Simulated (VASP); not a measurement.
# BaBe15S16 (a cell with a defect) in VASP: single point with PBE

Aim: the single point of BaBe15S16 (a cell with a defect) with PBE.

All numbers are computed with VASP 6.6.1; they aren't measurements. Logs are shortened: lines on timing, memory, paths and dates and some standing lists are left out, and cuts for length are marked.

**1. The cell of the first run**

The cell holds a defect, 32 atoms: a = 8.446 Å, b = 8.446 Å, c = 8.446 Å, α = 109.47°, β = 109.47°, γ = 109.47°.

**2. Single point, PBE, collinear spin**

Contents of INCAR:

```
SYSTEM = BaBe15S16
  PREC = Accurate
  ENCUT = 520
  EDIFF = 1E-6
  ISMEAR = 0
  SIGMA = 0.01
  LREAL = Auto
  LASPH = .True.
  NELM = 150
  ALGO = Normal
  ISIF = 2
  LWAVE = .False.
  LCHARG = .True.
  ISPIN = 2
  MAGMOM = 0.2 0 0 0 0 0 0 0 0 0 0 0 0 0 0 0 0.2 0 0 0 0 0 0 0.2 0 0.2 0 0 0 0 0 0.2
  LORBIT = 11
  GGA = PE
  LELF = .True.
  LVHAR = .True.
  NBANDS = 94
  NELECT = 135.0
```

Contents of KPOINTS:

```
Automatic mesh
0
Gamma
  2 2 2
  0.5 0.5 0.5
```

Contents of POSCAR:

```
BaBe15S16
1.0
    4.8761188970      4.8761188970      4.8761188970
   -4.8761188970     -4.8761188970      4.8761188970
    4.8761188970     -4.8761188970     -4.8761188970
Ba Be S
1 15 16
Direct
    0.7500000000      0.2500000000      0.0000000000
    0.0061137338     -0.0108100084      0.0000000000
    0.7500000000      0.5061137338      0.7391899916
    0.0061137338      0.2500000000      0.7391899916
    0.2330762578     -0.0061137338      0.7438862662
    0.2500000000      0.7500000000      0.0000000000
    0.4891899916      0.5061137338      0.0000000000
    0.7500000000     -0.0108100084      0.2561137338
    0.7500000000      0.7500000000      0.5000000000
    0.0108100084      0.5108100084      0.5169237422
    0.2500000000      0.2500000000      0.5000000000
    0.4938862662     -0.0061137338      0.4830762578
    0.4938862662      0.7330762578      0.7438862662
    0.0108100084      0.7669237422      0.2608100084
    0.2669237422      0.5108100084      0.2608100084
    0.4891899916      0.2500000000      0.2561137338
    0.7500000000      0.2500000000      0.6764142308
   -0.0125657626     -0.0038896941      0.7461103059
    0.7500000000      0.5038896941      0.4913239315
    0.0038896941      0.2500000000      0.4913239315
    0.2586760685      0.0125657626      0.5086760685
    0.2586760685      0.7586760685      0.7625657626
    0.4961103059      0.4874342374      0.7461103059
    0.7500000000     -0.0735857692      0.0000000000
    0.7500000000      0.7413239315      0.2538896941
    0.0735857692      0.5735857692      0.3235857692
    0.2413239315      0.2500000000      0.2538896941
    0.4961103059     -0.0038896941      0.2374342374
    0.5125657626      0.7586760685      0.5086760685
    0.0038896941      0.7413239315      0.0000000000
    0.2413239315      0.5038896941      0.0000000000
    0.4264142308      0.2500000000      0.0000000000
```

Potentials or basis: VASP PAW PBE potentials, release 64 (Ba_sv, Be, S).

Launch:

```bash
cat potpaw_PBE.64/Ba_sv/POTCAR potpaw_PBE.64/Be/POTCAR potpaw_PBE.64/S/POTCAR > POTCAR
mpirun -np 1 vasp_std > vasp.out
```

OUTCAR:

```text
SYSTEM = BaBe15S16
   PREC = Accurate
   ENCUT = 520
   EDIFF = 1E-6
   ISMEAR = 0
   LREAL = Auto
   LASPH = .True.
   NELM = 150
   ISIF = 2
   ISPIN = 2
   LORBIT = 11
   GGA = PE
   NELECT = 135.0

 ion  position               nearest neighbor table
   1  0.750  0.250  0.000-  17 2.73  24 2.73  26 2.73  32 2.73   3 3.56   4 3.56   7 3.56   8 3.56
                            16 3.56  15 3.56  14 3.56  10 3.56   2 3.56  12 3.56  13 3.56   5 3.56
   2  0.006  0.989  0.000-  24 2.05  30 2.09  27 2.12  18 2.12   1 3.56
   3  0.750  0.506  0.739-  17 2.05  19 2.09  30 2.12  23 2.12   1 3.56
   4  0.006  0.250  0.739-  17 2.05  20 2.09  31 2.12  18 2.12   1 3.56
   5  0.233  0.994  0.744-  32 2.05  18 2.09  22 2.12  21 2.12   1 3.56
   6  0.250  0.750  0.000-  30 2.06  31 2.06  28 2.06  22 2.06
   7  0.489  0.506  0.000-  32 2.05  31 2.09  25 2.12  23 2.12   1 3.56
   8  0.750  0.989  0.256-  24 2.05  25 2.09  20 2.12  28 2.12   1 3.56
   9  0.750  0.750  0.500-  19 2.06  25 2.06  18 2.06  29 2.06
  10  0.011  0.511  0.517-  26 2.05  22 2.09  19 2.12  20 2.12   1 3.56
  11  0.250  0.250  0.500-  20 2.06  27 2.06  23 2.06  21 2.06
  12  0.494  0.994  0.483-  17 2.05  28 2.09  21 2.12  29 2.12   1 3.56
  13  0.494  0.733  0.744-  24 2.05  23 2.09  22 2.12  29 2.12   1 3.56
  14  0.011  0.767  0.261-  26 2.05  21 2.09  25 2.12  30 2.12   1 3.56
  15  0.267  0.511  0.261-  26 2.05  29 2.09  27 2.12  31 2.12   1 3.56
  16  0.489  0.250  0.256-  32 2.05  27 2.09  19 2.12  28 2.12   1 3.56
  17  0.750  0.250  0.676-   3 2.05   4 2.05  12 2.05   1 2.73
  18  0.987  0.996  0.746-   9 2.06   5 2.09   2 2.12   4 2.12
  19  0.750  0.504  0.491-   9 2.06   3 2.09  10 2.12  16 2.12
  20  0.004  0.250  0.491-  11 2.06   4 2.09  10 2.12   8 2.12
  21  0.259  0.013  0.509-  11 2.06  14 2.09  12 2.12   5 2.12
  22  0.259  0.759  0.763-   6 2.06  10 2.09   5 2.12  13 2.12
[... 8 lines left out ...]
  31  0.241  0.504  0.000-   6 2.06   7 2.09   4 2.12  15 2.12
  32  0.426  0.250  0.000-   5 2.05   7 2.05  16 2.05   1 2.73

  LATTYP: Found a body centered cubic cell.
 ALAT       =     9.7522377940

  Lattice vectors:

 A1 = (   4.8761188970,   4.8761188970,   4.8761188970)
 A2 = (  -4.8761188970,  -4.8761188970,   4.8761188970)
 A3 = (   4.8761188970,  -4.8761188970,  -4.8761188970)

Analysis of symmetry for initial positions (statically):
=====================================================================
 Subroutine PRICEL returns:
 Original cell was already a primitive cell.

 Routine SETGRP: Setting up the symmetry group for a
 body centered cubic supercell.

 Subroutine GETGRP returns: Found 24 space group operations
 (whereof  2 operations were pure point group operations)
 out of a pool of 48 trial point group operations.

The static configuration has the point symmetry C_1h.
 The point group associated with its full space group is T_d .

Analysis of symmetry for dynamics (positions and initial velocities):
[... 216 lines left out ...]
 cond. band min:       4.6203673253   @ k =  -0.2500   0.2500   0.2500
 fundamental gap:      0.1230714340
 Fermi energy:         4.6173216528

 spin component 1

 k-point     1 :       0.2500    0.2500    0.2500
  band No.  band energies     occupation
      1     -21.3078      1.00000
      2      -8.9965      1.00000
      3      -8.9965      1.00000
      4      -8.9965      1.00000
      5      -8.5790      1.00000
      6      -8.0699      1.00000
[... 153 lines left out ...]
     78       9.7637      0.00000
     79       9.7637      0.00000
 Fermi energy:         4.6173216528

 spin component 2

 k-point     1 :       0.2500    0.2500    0.2500
  band No.  band energies     occupation
      1     -21.2741      1.00000
      2      -8.9366      1.00000
      3      -8.9366      1.00000
      4      -8.9366      1.00000
      5      -8.5191      1.00000
      6      -8.0008      1.00000
[... 153 lines left out ...]
     78       9.7876      0.00000
     79       9.7876      0.00000
 [bands above 79 left out]

------------------------ aborting loop because EDIFF is reached ----------------------------------------

  FORCE on cell =-STRESS in cart. coord.  units (eV):
  Direction    XX          YY          ZZ          XY          YZ          ZX
  --------------------------------------------------------------------------------------
  -------------------------------------------------------------------------------------
  Total       12.3012310     12.3012310     12.3012310     -0.0000000     -0.0000000      0.0000000
  in kB       42.4987645     42.4987645     42.4987645     -0.0000000     -0.0000000      0.0000000
  external PRESSURE =      42.4987645 kB  Pullay stress =       0.0000000 kB

 VOLUME and BASIS-vectors are now :
 -----------------------------------------------------------------------------
  energy-cutoff  :      520.00
  volume of cell :      463.75
      direct lattice vectors                 reciprocal lattice vectors
     4.876118897  4.876118897  4.876118897     0.102540568  0.000000000  0.102540568
    -4.876118897 -4.876118897  4.876118897     0.000000000 -0.102540568  0.102540568
     4.876118897 -4.876118897 -4.876118897     0.102540568 -0.102540568  0.000000000

 POSITION                                       TOTAL-FORCE (eV/Angst)
 -----------------------------------------------------------------------------------
      2.43806      2.43806      4.87612        -0.000000      0.000000      0.000000
     -4.79360     -4.79360      4.85322         0.002048      0.002048     -0.001103
      4.79360     -2.41516      2.52058        -0.002048      0.001103      0.002048
      2.41516     -4.79360     -2.35554        -0.001103      0.002048      0.002048
     -0.08252     -7.33708      2.35554        -0.002048     -0.001103     -0.002048
     -2.43806     -2.43806      4.87612        -0.000000      0.000000      0.000000
[... 24 lines left out ...]
     -1.28030     -1.28030      3.63375        -0.002303     -0.002303     -0.008303
      0.86022      0.86022      3.29828        -0.088872     -0.088872     -0.088872
 -----------------------------------------------------------------------------------
    total drift:                                0.000000     -0.000000     -0.000001

  FREE ENERGIE OF THE ION-ELECTRON SYSTEM (eV)
  ---------------------------------------------------
  free  energy   TOTEN  =      -159.9585870645 eV

  energy  without entropy=     -159.9547305065  energy(sigma->0) =     -159.95665879

 total charge

# of ion       s       p       d       tot
------------------------------------------
    1        2.047   5.592   0.535   8.174
    2        0.387   0.654   0.000   1.042
    3        0.387   0.654   0.000   1.042
    4        0.387   0.654   0.000   1.042
    5        0.387   0.654   0.000   1.042
    6        0.410   0.717   0.000   1.126
[... 24 lines left out ...]
   31        1.309   2.515   0.000   3.824
   32        1.321   2.547   0.000   3.868
--------------------------------------------------
tot         28.909  55.964   0.535  85.408

 magnetization (x)

# of ion       s       p       d       tot
------------------------------------------
    1       -0.001   0.023   0.041   0.063
    2       -0.001   0.000   0.000  -0.000
    3       -0.001   0.000   0.000  -0.000
    4       -0.001   0.000   0.000  -0.000
    5       -0.001   0.000   0.000  -0.000
    6       -0.000   0.007   0.000   0.007
[... 24 lines left out ...]
   31        0.001   0.022   0.000   0.023
   32        0.004   0.087   0.000   0.090
--------------------------------------------------
tot          0.016   0.652   0.041   0.709
```

OSZICAR:

```text
N       E                     dE             d eps       ncg     rms          rms(c)
DAV:   1     0.649718357600E+03    0.64972E+03   -0.58651E+04   752   0.127E+03
DAV:   2    -0.961787525311E+02   -0.74590E+03   -0.70821E+03   976   0.231E+02
DAV:   3    -0.160693876994E+03   -0.64515E+02   -0.63688E+02   944   0.768E+01
DAV:   4    -0.162809245791E+03   -0.21154E+01   -0.21065E+01  1120   0.149E+01
DAV:   5    -0.162839391281E+03   -0.30145E-01   -0.30129E-01  1000   0.149E+00    0.254E+01
DAV:   6    -0.160587609699E+03    0.22518E+01   -0.22859E+00   912   0.407E+00    0.168E+01
DAV:   7    -0.159996104707E+03    0.59150E+00   -0.39762E+00   896   0.516E+00    0.360E+00
DAV:   8    -0.159962097700E+03    0.34007E-01   -0.45978E-01   880   0.213E+00    0.296E+00
DAV:   9    -0.159960152346E+03    0.19454E-02   -0.59860E-02   928   0.609E-01    0.166E+00
DAV:  10    -0.159959213528E+03    0.93882E-03   -0.63861E-03   904   0.205E-01    0.649E-01
DAV:  11    -0.159958352744E+03    0.86078E-03   -0.64649E-03   896   0.202E-01    0.185E-01
DAV:  12    -0.159958506513E+03   -0.15377E-03   -0.15264E-03   968   0.955E-02    0.292E-01
DAV:  13    -0.159958454040E+03    0.52473E-04   -0.88639E-05   904   0.277E-02    0.132E-01
DAV:  14    -0.159958559499E+03   -0.10546E-03   -0.16467E-04   992   0.362E-02    0.114E-01
DAV:  15    -0.159958584571E+03   -0.25073E-04   -0.63766E-05   856   0.243E-02    0.356E-02
DAV:  16    -0.159958585424E+03   -0.85277E-06   -0.17997E-05   952   0.103E-02    0.182E-02
DAV:  17    -0.159958586581E+03   -0.11569E-05   -0.37755E-06   824   0.610E-03    0.490E-03
DAV:  18    -0.159958587064E+03   -0.48355E-06   -0.11379E-06   560   0.336E-03
   1 F= -.15995859E+03 E0= -.15995666E+03  d E =-.385656E-02  mag=     1.0000
```

Run time: 4.8 min. Hardware: 1 thread of Intel Xeon 6975P-C (Granite Rapids), shared host; peak memory 0.81 GiB.

What came out:

```
Free energy                                           : -159.9586 eV
Largest force                                         : 0.154 eV/Å
Net moment                                            : 1.00 μB per cell
Site moments                                          : Ba +0.06; Be -0.00, +0.01; S +0.09, +0.02 μB
Valence electrons inside the program's atomic spheres : Ba 8.17; Be 1.04, 1.13; S 3.87, 3.82
```

Forces on the atoms (eV/Å):
```
Ba   0.000  0.000  0.000
Be   0.002  0.002 -0.001
Be  -0.002  0.001  0.002
Be  -0.001  0.002  0.002
Be  -0.002 -0.001 -0.002
Be   0.000  0.000  0.000
Be  -0.002 -0.002 -0.001
Be   0.002  0.001 -0.002
Be   0.000  0.000  0.000
Be   0.002 -0.002  0.001
Be   0.000  0.000  0.000
Be  -0.002  0.002  0.001
Be   0.001  0.002 -0.002
Be   0.001 -0.002  0.002
Be   0.002 -0.001  0.002
Be  -0.001 -0.002 -0.002
S   -0.089  0.089  0.089
S   -0.002 -0.008 -0.002
S   -0.002  0.008  0.002
S   -0.008  0.002  0.002
S    0.008 -0.002  0.002
S    0.002 -0.002  0.008
S    0.008  0.002 -0.002
S    0.089  0.089 -0.089
S    0.002  0.008 -0.002
S    0.089 -0.089  0.089
S   -0.008 -0.002 -0.002
S   -0.002  0.002  0.008
S    0.002 -0.008  0.002
S    0.002  0.002 -0.008
S   -0.002 -0.002 -0.008
S   -0.089 -0.089 -0.089
```

Caveat: the k points lie up to 0.46 Å⁻¹ apart; the cell carries a net charge on a neutralising background, which shifts energy and pressure; the cell is charged against a uniform background, so pressure and absolute levels hang on convention; spin-orbit coupling is left out, which moves the levels of the heavy elements.
